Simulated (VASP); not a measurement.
## ZrPbO3: gap against volume and shear

How do the gap and the pressure of ZrPbO3 answer to a change of volume or shape? All runs use LDA. Left out of this account: 1 further run (self-consistent run: a reference on another mesh). The start is a computed cell from the Materials Project.

Main program and level: VASP 6.6.1; LDA; plane waves and PAW (Zr_sv, Pb_d, O).

This is a report of a sequence of runs, with most program output left out.

## (1) The starting structure

Symmetry: Pm-3m, No. 221, cubic system. The conventional cell has a = 4.209 Å, b = 4.209 Å, c = 4.209 Å, α = 90.00°, β = 90.00°, γ = 90.00°. Nearest to Zr lie 6 O at 2.10 Å. Nearest to Pb lie 12 O at 2.98 Å. Nearest to O lie 2 Zr at 2.10 Å. Farther neighbours and most contacts between anions are not listed.

Coordinates:

```xyz
5
Lattice="4.2089 0.0000 0.0000 0.0000 4.2089 0.0000 0.0000 0.0000 4.2089" Properties=species:S:1:pos:R:3 pbc="T T T"
Zr    0.0000    0.0000    0.0000
Pb    2.1045    2.1045    2.1045
O     2.1045    0.0000    0.0000
O     0.0000    0.0000    2.1045
O     0.0000    2.1045    0.0000
```

## (2) Bands, cell as listed

The mesh alone shows little of the dispersion and can miss band extrema, so KPOINTS_OPT adds a path through the symmetry points after the self-consistent cycle. LDA, the lowest rung, knows the local density alone.

Contents of INCAR:

```
SYSTEM = ZrPbO3
PREC = Accurate
ENCUT = 520
EDIFF = 1E-06
NELM = 100
ISMEAR = -1
SIGMA = 0.05
LREAL = .FALSE.
ALGO = Normal
GGA = CA
NBANDS = 37
LASPH = .TRUE.
LORBIT = 11
LWAVE = .FALSE.
LCHARG = .FALSE.
KPAR = 4
```

Contents of POSCAR:

```
ZrPbO3
1.0
    4.2089330000      0.0000000000      0.0000000000
    0.0000000000      4.2089330000      0.0000000000
    0.0000000000      0.0000000000      4.2089330000
Zr Pb O
1 1 3
Direct
    0.0000000000      0.0000000000      0.0000000000
    0.5000000000      0.5000000000      0.5000000000
    0.5000000000      0.0000000000      0.0000000000
    0.0000000000      0.0000000000      0.5000000000
    0.0000000000      0.5000000000      0.0000000000
```

Contents of KPOINTS:

```
Automatic mesh
0
Gamma
6 6 6
0 0 0
```

Contents of KPOINTS_OPT:

```
Line mode
16
Line-mode
Reciprocal
  0.00000000   0.00000000   0.00000000 GAMMA
  0.00000000   0.50000000   0.00000000 X

  0.00000000   0.50000000   0.00000000 X
  0.50000000   0.50000000   0.00000000 M

  0.50000000   0.50000000   0.00000000 M
  0.00000000   0.00000000   0.00000000 GAMMA

  0.00000000   0.00000000   0.00000000 GAMMA
  0.50000000   0.50000000   0.50000000 R

  0.50000000   0.50000000   0.50000000 R
  0.00000000   0.50000000   0.00000000 X

  0.50000000   0.50000000   0.00000000 M
  0.50000000   0.50000000   0.50000000 R
```

PAW data sets: Zr_sv, Pb_d and O (LDA family, release 64).

On the command line:

```
$ mpirun -np 4 vasp_std
```

It took 1.7 min on 4 MPI ranks of AMD EPYC 7R43, shared host; peak memory 0.77 GiB.

Spin-orbit coupling is off here; with elements this heavy it splits and shifts levels by tenths of an eV or more. At this level the cell is under a tension of 10.8 GPa, so at these settings it is away from equilibrium.

This step gave:

```
SCF cycles                        : 13
electrons                         : 44
bands                             : 37
irreducible k-points              : 20
symmetry operations               : 48
free energy (TOTEN)               : -42.99 eV
Fermi energy                      : 5.932 eV
pressure                          : -10.81 GPa
metallic                          : no
least gap on mesh and path        : 2.166 eV
least direct gap on mesh and path : 2.307 eV
valence top at k                  : 0.5, 0.5, 0
conduction bottom at k            : 0.5, 0, 0
least direct gap at k             : 0.5, 0, 0
```

The electronic bands at the labelled points (eV, zero at the valence-band top; v1 is the highest filled band, c1 the lowest empty one):

| point | v4 | v3 | v2 | v1 | c1 | c2 | c3 | c4 |
| --- | --- | --- | --- | --- | --- | --- | --- | --- |
| Γ | -0.96 | -0.46 | -0.46 | -0.46 | 3.50 | 3.50 | 3.50 | 6.05 |
| 0.53 of the way | -1.10 | -0.99 | -0.51 | -0.51 | 3.53 | 3.76 | 4.48 | 4.48 |
| X | -1.20 | -0.49 | -0.49 | -0.14 | 2.17 | 3.55 | 4.79 | 4.79 |
| 0.47 of the way | -1.64 | -0.82 | -0.73 | -0.44 | 3.13 | 4.46 | 4.51 | 4.54 |
| M | -2.00 | -1.68 | -0.87 | 0.00 | 4.05 | 4.17 | 4.17 | 5.59 |
| 0.53 of the way | -1.50 | -0.68 | -0.68 | -0.66 | 3.72 | 4.25 | 4.49 | 4.85 |
| Γ | -0.96 | -0.46 | -0.46 | -0.46 | 3.50 | 3.50 | 3.50 | 6.05 |
| 0.53 of the way | -1.46 | -0.69 | -0.69 | -0.47 | 2.90 | 4.95 | 4.95 | 5.47 |
| R | -3.53 | -0.02 | -0.02 | -0.02 | 5.33 | 5.33 | 5.33 | 6.84 |
| 0.47 of the way | -2.11 | -0.63 | -0.57 | -0.32 | 3.77 | 3.89 | 5.34 | 5.59 |
| X | -1.20 | -0.49 | -0.49 | -0.14 | 2.17 | 3.55 | 4.79 | 4.79 |
| jump to M | -2.00 | -1.68 | -0.87 | 0.00 | 4.05 | 4.17 | 4.17 | 5.59 |
| 0.47 of the way | -2.24 | -0.61 | -0.61 | -0.01 | 4.43 | 4.43 | 4.75 | 6.14 |
| R | -3.53 | -0.02 | -0.02 | -0.02 | 5.33 | 5.33 | 5.33 | 6.84 |

Of the projections kept (Zr, Pb, O), the largest for each band there; the rest of the weight can lie on other orbitals:

```csv
point,v4,v3,v2,v1,c1,c2,c3,c4
Γ,O 1.00,O 0.94,O 0.94,O 0.94,Zr 0.99,Zr 0.99,Zr 0.99,Pb 0.69
X,O 0.98,O 0.96,O 0.96,O 0.79,Pb 0.78,Zr 1.00,Pb 0.40,Pb 0.40
M,O 0.80,O 0.54,O 0.90,O 1.00,Pb 1.00,Pb 0.51,Pb 0.51,Zr 0.77
Γ,O 1.00,O 0.94,O 0.94,O 0.94,Zr 0.99,Zr 0.99,Zr 0.99,Pb 0.69
R,O 0.76,O 1.00,O 1.00,O 1.00,Pb 0.58,Pb 0.58,Pb 0.58,Zr 0.75
X,O 0.98,O 0.96,O 0.96,O 0.79,Pb 0.78,Zr 1.00,Pb 0.40,Pb 0.40
```

The gap is 2.17 eV, indirect, from M to X.

## (3) Bands, volume times 1.04

The cell is expanded evenly, with fractional positions held.

INCAR is that of step 2.

POSCAR: that of step 2 with these lines changed.

```diff
@@ -2,5 +2,5 @@
 1.0
-    4.2089330000      0.0000000000      0.0000000000
-    0.0000000000      4.2089330000      0.0000000000
-    0.0000000000      0.0000000000      4.2089330000
+    4.2643200490      0.0000000000      0.0000000000
+    0.0000000000      4.2643200490      0.0000000000
+    0.0000000000      0.0000000000      4.2643200490
 Zr Pb O
```

KPOINTS is that of step 2.

KPOINTS_OPT is that of step 2.

On the command line:

```
$ mpirun -np 4 vasp_std
```

The job ended after 89 s (4 MPI ranks; peak memory 0.78 GiB).

Numbers from this step:

* free energy (TOTEN): -42.74 eV
* Fermi energy: 5.510 eV
* pressure: -15.51 GPa
* least gap on mesh and path: 2.055 eV
* least direct gap on mesh and path: 2.279 eV
* least direct gap at k: 0, 0.5, 0

The electronic bands at the labelled points (eV, zero at the valence-band top; v1 is the highest filled band, c1 the lowest empty one):

```
          point     v4     v3     v2     v1    c1    c2    c3    c4
              Γ  -0.91  -0.51  -0.51  -0.51  3.38  3.38  3.38  5.77
0.47 of the way  -1.06  -1.01  -0.55  -0.55  3.40  3.91  4.16  4.16
              X  -1.14  -0.52  -0.52  -0.22  2.06  3.43  4.59  4.59
0.47 of the way  -1.58  -0.84  -0.79  -0.44  2.98  4.29  4.32  4.36
              M  -1.90  -1.73  -0.96   0.00  3.90  3.98  3.98  5.34
0.47 of the way  -1.53  -0.78  -0.68  -0.54  3.39  4.21  4.49  4.51
              Γ  -0.91  -0.51  -0.51  -0.51  3.38  3.38  3.38  5.77
0.53 of the way  -1.48  -0.66  -0.66  -0.44  2.78  4.74  4.74  5.23
              R  -3.51  -0.02  -0.02  -0.02  5.09  5.09  5.09  6.51
0.53 of the way  -1.79  -0.77  -0.64  -0.40  3.34  3.70  5.04  5.07
              X  -1.14  -0.52  -0.52  -0.22  2.06  3.43  4.59  4.59
      jump to M  -1.90  -1.73  -0.96   0.00  3.90  3.98  3.98  5.34
0.53 of the way  -2.52  -0.44  -0.44  -0.01  4.35  4.35  4.67  5.97
              R  -3.51  -0.02  -0.02  -0.02  5.09  5.09  5.09  6.51
```

Of the projections kept (Zr, Pb, O), the largest for each band there; the rest of the weight can lie on other orbitals:

```csv
point,v4,v3,v2,v1,c1,c2,c3,c4
Γ,O 1.00,O 0.95,O 0.95,O 0.95,Zr 0.99,Zr 0.99,Zr 0.99,Pb 0.69
X,O 0.98,O 0.96,O 0.96,O 0.81,Pb 0.78,Zr 1.00,Pb 0.40,Pb 0.40
M,O 0.80,O 0.56,O 0.91,O 1.00,Pb 1.00,Pb 0.52,Pb 0.52,Zr 0.77
Γ,O 1.00,O 0.95,O 0.95,O 0.95,Zr 0.99,Zr 0.99,Zr 0.99,Pb 0.69
R,O 0.77,O 1.00,O 1.00,O 1.00,Pb 0.58,Pb 0.58,Pb 0.58,Zr 0.75
X,O 0.98,O 0.96,O 0.96,O 0.81,Pb 0.78,Zr 1.00,Pb 0.40,Pb 0.40
```

The gap is 2.06 eV, indirect, from M to X. That is -0.11 eV from the cell as listed. The pressure is -15.51 GPa.

## (4) Bands, volume times 1.08

INCAR is that of step 3.

POSCAR: that of step 3 with these lines changed.

```diff
@@ -2,5 +2,5 @@
 1.0
-    4.2643200490      0.0000000000      0.0000000000
-    0.0000000000      4.2643200490      0.0000000000
-    0.0000000000      0.0000000000      4.2643200490
+    4.3183045147      0.0000000000      0.0000000000
+    0.0000000000      4.3183045147      0.0000000000
+    0.0000000000      0.0000000000      4.3183045147
 Zr Pb O
```

KPOINTS is that of step 3.

KPOINTS_OPT is that of step 3.

On the command line:

```
$ mpirun -np 4 vasp_std
```

It took 87 s on 4 MPI ranks; peak memory 0.78 GiB; 5.7 min of CPU time.

Numbers from this step:

| Quantity | Value |
| --- | --- |
| SCF cycles | 14 |
| free energy (TOTEN) | -42.42 eV |
| Fermi energy | 5.107 eV |
| pressure | -19.25 GPa |
| least gap on mesh and path | 1.952 eV |
| least direct gap on mesh and path | 2.245 eV |
| least direct gap at k | 0.5, 0, 0 |

The electronic bands at the labelled points (eV, zero at the valence-band top; v1 is the highest filled band, c1 the lowest empty one):

```
          point     v4     v3     v2     v1    c1    c2    c3    c4
              Γ  -0.85  -0.55  -0.55  -0.55  3.26  3.26  3.26  5.51
0.47 of the way  -1.05  -0.96  -0.58  -0.58  3.28  3.72  4.00  4.00
              X  -1.08  -0.53  -0.53  -0.29  1.95  3.31  4.40  4.40
0.47 of the way  -1.51  -0.87  -0.83  -0.43  2.84  4.12  4.13  4.18
              M  -1.82  -1.76  -1.02   0.00  3.76  3.81  3.81  5.11
0.47 of the way  -1.45  -0.83  -0.70  -0.51  3.23  4.05  4.30  4.33
              Γ  -0.85  -0.55  -0.55  -0.55  3.26  3.26  3.26  5.51
0.53 of the way  -1.49  -0.63  -0.63  -0.41  2.67  4.54  4.54  5.01
              R  -3.48  -0.01  -0.01  -0.01  4.87  4.87  4.87  6.20
0.47 of the way  -2.09  -0.58  -0.51  -0.28  3.45  3.58  4.88  5.11
              X  -1.08  -0.53  -0.53  -0.29  1.95  3.31  4.40  4.40
      jump to M  -1.82  -1.76  -1.02   0.00  3.76  3.81  3.81  5.11
0.47 of the way  -2.25  -0.55  -0.55  -0.01  4.06  4.06  4.36  5.59
              R  -3.48  -0.01  -0.01  -0.01  4.87  4.87  4.87  6.20
```

Of the projections kept (Zr, Pb, O), the largest for each band there; the rest of the weight can lie on other orbitals:

| point | v4 | v3 | v2 | v1 | c1 | c2 | c3 | c4 |
| --- | --- | --- | --- | --- | --- | --- | --- | --- |
| Γ | O 1.00 | O 0.95 | O 0.95 | O 0.95 | Zr 0.99 | Zr 0.99 | Zr 0.99 | Pb 0.69 |
| X | O 0.98 | O 0.97 | O 0.97 | O 0.82 | Pb 0.78 | Zr 1.00 | Pb 0.39 | Pb 0.39 |
| M | O 0.81 | O 0.58 | O 0.91 | O 1.00 | Pb 1.00 | Pb 0.52 | Pb 0.52 | Zr 0.77 |
| Γ | O 1.00 | O 0.95 | O 0.95 | O 0.95 | Zr 0.99 | Zr 0.99 | Zr 0.99 | Pb 0.69 |
| R | O 0.77 | O 1.00 | O 1.00 | O 1.00 | Pb 0.59 | Pb 0.59 | Pb 0.59 | Zr 0.75 |
| X | O 0.98 | O 0.97 | O 0.97 | O 0.82 | Pb 0.78 | Zr 1.00 | Pb 0.39 | Pb 0.39 |

The gap is 1.95 eV, indirect, from M to X. That is -0.21 eV from the cell as listed. The pressure is -19.25 GPa.

## (5) Bands, sheared, principal strains -2.7, -0.6, +3.4 %

The cell is sheared at fixed volume, which lowers its symmetry.

INCAR is that of step 4.

POSCAR: that of step 4 with these lines changed.

```diff
@@ -2,5 +2,5 @@
 1.0
-    4.3183045147      0.0000000000      0.0000000000
-    0.0000000000      4.3183045147      0.0000000000
-    0.0000000000      0.0000000000      4.3183045147
+    4.1724870000      0.0277020000      0.0131720000
+    0.0277020000      4.1574500000     -0.0983950000
+    0.0131720000     -0.0983950000      4.3008380000
 Zr Pb O
```

KPOINTS is that of step 4.

Contents of KPOINTS_OPT:

```
Line mode
16
Line-mode
Reciprocal
  0.00000000   0.00000000  -0.50000000 X
  0.00000000   0.00000000   0.00000000 GAMMA

  0.00000000   0.00000000   0.00000000 GAMMA
 -0.50000000   0.00000000   0.00000000 Y

 -0.50000000   0.00000000  -0.50000000 L
  0.00000000   0.00000000   0.00000000 GAMMA

  0.00000000   0.00000000   0.00000000 GAMMA
  0.50000000   0.50000000   0.00000000 Z

  0.50000000   0.50000000  -0.50000000 N
  0.00000000   0.00000000   0.00000000 GAMMA

  0.00000000   0.00000000   0.00000000 GAMMA
  0.00000000   0.50000000   0.00000000 M

  0.00000000   0.50000000  -0.50000000 R
  0.00000000   0.00000000   0.00000000 GAMMA
```

On the command line:

```
$ mpirun -np 4 vasp_std
```

Run time: 3.7 min. Hardware: 4 MPI ranks; peak memory 1.9 GiB; 15 min of CPU time.

The path and its labels are those of the sheared lattice, so a letter need not mean the same point as in the unstrained cell.

Numbers from this step:

| Item | Value |
| --- | --- |
| SCF cycles | 15 |
| irreducible k-points | 112 |
| symmetry operations | 2 |
| free energy (TOTEN) | -42.92 eV |
| Fermi energy | 5.875 eV |
| pressure | -10.57 GPa |
| least gap on mesh and path | 1.968 eV |
| least direct gap on mesh and path | 2.123 eV |

The electronic bands at the labelled points (eV, zero at the valence-band top; v1 is the highest filled band, c1 the lowest empty one):

```
          point     v4     v3     v2     v1    c1    c2    c3    c4
              X  -1.27  -0.54  -0.47  -0.27  2.21  3.50  4.69  4.72
0.47 of the way  -1.17  -1.06  -0.55  -0.49  3.46  3.74  4.30  4.32
              Γ  -0.97  -0.57  -0.49  -0.43  3.38  3.42  3.52  5.80
0.53 of the way  -1.15  -1.03  -0.68  -0.44  3.27  3.88  4.41  4.53
              Y  -1.25  -0.67  -0.41  -0.15  1.97  3.58  4.62  4.85
      jump to L  -1.88  -1.58  -0.85  -0.08  3.95  4.09  4.14  5.27
0.47 of the way  -1.58  -0.78  -0.72  -0.59  3.49  4.27  4.62  4.70
              Γ  -0.97  -0.57  -0.49  -0.43  3.38  3.42  3.52  5.80
0.47 of the way  -1.61  -0.83  -0.66  -0.64  3.59  4.23  4.44  4.94
              Z  -2.17  -1.86  -1.03   0.00  3.83  4.16  4.26  5.59
      jump to N  -3.52  -0.14  -0.09  -0.01  5.09  5.26  5.50  6.64
0.47 of the way  -1.63  -0.73  -0.66  -0.48  2.92  4.92  5.11  5.29
              Γ  -0.97  -0.57  -0.49  -0.43  3.38  3.42  3.52  5.80
0.53 of the way  -1.15  -1.01  -0.62  -0.55  3.42  3.69  4.44  4.55
              M  -1.26  -0.60  -0.52  -0.13  2.03  3.43  4.66  4.84
      jump to R  -1.88  -1.65  -0.89  -0.05  3.88  4.07  4.25  5.26
0.53 of the way  -1.48  -0.78  -0.70  -0.61  3.70  4.22  4.44  4.96
              Γ  -0.97  -0.57  -0.49  -0.43  3.38  3.42  3.52  5.80
```

Of the projections kept (Zr, Pb, O), the largest for each band there; the rest of the weight can lie on other orbitals:

| point | v4 | v3 | v2 | v1 | c1 | c2 | c3 | c4 |
| --- | --- | --- | --- | --- | --- | --- | --- | --- |
| X | O 0.98 | O 0.95 | O 0.95 | O 0.80 | Pb 0.76 | Zr 0.97 | O 0.37 | Zr 0.39 |
| Γ | O 0.99 | O 0.95 | O 0.94 | O 0.94 | Zr 0.99 | Zr 0.99 | Zr 0.99 | Pb 0.70 |
| Y | O 0.98 | O 0.95 | O 0.96 | O 0.79 | Pb 0.72 | Zr 0.96 | Pb 0.53 | O 0.38 |
| L | O 0.81 | O 0.56 | O 0.90 | O 0.99 | Pb 0.52 | Pb 0.79 | Pb 0.69 | Zr 0.78 |
| Γ | O 0.99 | O 0.95 | O 0.94 | O 0.94 | Zr 0.99 | Zr 0.99 | Zr 0.99 | Pb 0.70 |
| Z | O 0.78 | O 0.57 | O 0.91 | O 1.00 | Pb 1.00 | Pb 0.50 | Pb 0.50 | Zr 0.76 |

The gap is 1.97 eV, indirect. That is -0.20 eV from the cell as listed. The pressure is -10.57 GPa, and the symmetry operations fall from 48 to 2.

## (6) Bands, volume times 0.96

The cell is compressed evenly, with fractional positions held.

INCAR is that of step 5.

POSCAR: that of step 5 with these lines changed.

```diff
@@ -2,5 +2,5 @@
 1.0
-    4.1724870000      0.0277020000      0.0131720000
-    0.0277020000      4.1574500000     -0.0983950000
-    0.0131720000     -0.0983950000      4.3008380000
+    4.1520485539      0.0000000000      0.0000000000
+    0.0000000000      4.1520485539      0.0000000000
+    0.0000000000      0.0000000000      4.1520485539
 Zr Pb O
```

KPOINTS is that of step 5.

Contents of KPOINTS_OPT:

```
Line mode
16
Line-mode
Reciprocal
  0.00000000   0.00000000   0.00000000 GAMMA
  0.00000000   0.50000000   0.00000000 X

  0.00000000   0.50000000   0.00000000 X
  0.50000000   0.50000000   0.00000000 M

  0.50000000   0.50000000   0.00000000 M
  0.00000000   0.00000000   0.00000000 GAMMA

  0.00000000   0.00000000   0.00000000 GAMMA
  0.50000000   0.50000000   0.50000000 R

  0.50000000   0.50000000   0.50000000 R
  0.00000000   0.50000000   0.00000000 X

  0.50000000   0.50000000   0.00000000 M
  0.50000000   0.50000000   0.50000000 R
```

On the command line:

```
$ mpirun -np 4 vasp_std
```

It took 92 s on 4 MPI ranks; peak memory 0.86 GiB.

Numbers from this step:

| Quantity | Value |
| --- | --- |
| SCF cycles | 13 |
| irreducible k-points | 20 |
| symmetry operations | 48 |
| free energy (TOTEN) | -43.13 eV |
| Fermi energy | 6.286 eV |
| pressure | -4.892 GPa |
| least gap on mesh and path | 2.287 eV |
| least direct gap on mesh and path | 2.329 eV |

The electronic bands at the labelled points (eV, zero at the valence-band top; v1 is the highest filled band, c1 the lowest empty one):

```
          point     v4     v3     v2     v1    c1    c2    c3    c4
              Γ  -1.03  -0.40  -0.40  -0.40  3.62  3.62  3.62  6.35
0.47 of the way  -1.14  -1.07  -0.45  -0.45  3.64  4.33  4.51  4.51
              X  -1.27  -0.44  -0.44  -0.04  2.29  3.67  5.01  5.01
0.47 of the way  -1.70  -0.79  -0.65  -0.43  3.28  4.64  4.72  4.73
              M  -2.10  -1.62  -0.77   0.00  4.20  4.36  4.36  5.86
0.47 of the way  -1.69  -0.64  -0.63  -0.61  3.74  4.56  4.91  4.91
              Γ  -1.03  -0.40  -0.40  -0.40  3.62  3.62  3.62  6.35
0.47 of the way  -1.16  -0.86  -0.86  -0.61  3.08  5.19  5.19  5.41
              R  -3.54  -0.03  -0.03  -0.03  5.58  5.58  5.58  7.19
0.47 of the way  -2.10  -0.66  -0.60  -0.35  3.94  4.06  5.59  5.84
              X  -1.27  -0.44  -0.44  -0.04  2.29  3.67  5.01  5.01
      jump to M  -2.10  -1.62  -0.77   0.00  4.20  4.36  4.36  5.86
0.47 of the way  -2.22  -0.64  -0.64  -0.01  4.64  4.64  4.97  6.44
              R  -3.54  -0.03  -0.03  -0.03  5.58  5.58  5.58  7.19
```

Of the projections kept (Zr, Pb, O), the largest for each band there; the rest of the weight can lie on other orbitals:

| point | v4 | v3 | v2 | v1 | c1 | c2 | c3 | c4 |
| --- | --- | --- | --- | --- | --- | --- | --- | --- |
| Γ | O 1.00 | O 0.94 | O 0.94 | O 0.94 | Zr 0.99 | Zr 0.99 | Zr 0.99 | Pb 0.69 |
| X | O 0.98 | O 0.95 | O 0.95 | O 0.78 | Pb 0.78 | Zr 1.00 | Pb 0.40 | Pb 0.40 |
| M | O 0.79 | O 0.52 | O 0.89 | O 1.00 | Pb 1.00 | Pb 0.51 | Pb 0.51 | Zr 0.76 |
| Γ | O 1.00 | O 0.94 | O 0.94 | O 0.94 | Zr 0.99 | Zr 0.99 | Zr 0.99 | Pb 0.69 |
| R | O 0.75 | O 1.00 | O 1.00 | O 1.00 | Pb 0.58 | Pb 0.58 | Pb 0.58 | Zr 0.75 |
| X | O 0.98 | O 0.95 | O 0.95 | O 0.78 | Pb 0.78 | Zr 1.00 | Pb 0.40 | Pb 0.40 |

The gap is 2.29 eV, indirect, from M to X. That is +0.12 eV from the cell as listed. The pressure is -4.89 GPa.

## (7) Bands, volume times 0.92

The cell is scaled evenly once more. A prediction first. A parabola through the 4 pressures of evenly scaled cells so far, P = -10.79 -132.4 t +293 t² GPa with t = ln(V/V₁) and V₁ the volume at scale 1, gives 2.28 GPa at t = -0.0834. A straight line through the gaps, 2.169 -2.84 t eV, gives 2.41 eV.

INCAR is that of step 6.

POSCAR: that of step 6 with these lines changed.

```diff
@@ -2,5 +2,5 @@
 1.0
-    4.1520485539      0.0000000000      0.0000000000
-    0.0000000000      4.1520485539      0.0000000000
-    0.0000000000      0.0000000000      4.1520485539
+    4.0935612061      0.0000000000      0.0000000000
+    0.0000000000      4.0935612061      0.0000000000
+    0.0000000000      0.0000000000      4.0935612061
 Zr Pb O
```

KPOINTS is that of step 6.

KPOINTS_OPT is that of step 6.

On the command line:

```
$ mpirun -np 4 vasp_std
```

Run time: 88 s. Hardware: 4 MPI ranks; peak memory 0.71 GiB; 5.8 min of CPU time.

This step gave:

* free energy (TOTEN): -43.15 eV
* Fermi energy: 6.781 eV
* pressure: 2.577 GPa
* least gap on mesh and path: 2.343 eV
* least direct gap on mesh and path: 2.343 eV
* valence top at k: 0.5, 0, 0

(Continued in part 2 of 2.)

[Lines on the potential files, build, host, timing and source positions are cut from VASP's logs without a mark.]

[Logs are printed without paths, hosts, clocks, repeated set-up lines and the standing remarks that a program may print on its own settings, such as how far it seeks lower states.]

[Hosts, paths, dates, database ids (printed as entryN), source tags and the programs' standing remarks are cut or masked in the printed files.]

[A measured line is paired with the nearest computed mode of its activity, which favours agreement.]

[In band tables of VASP the shares of atoms and orbitals are scaled to a sum of 1 inside the atoms' spheres.]
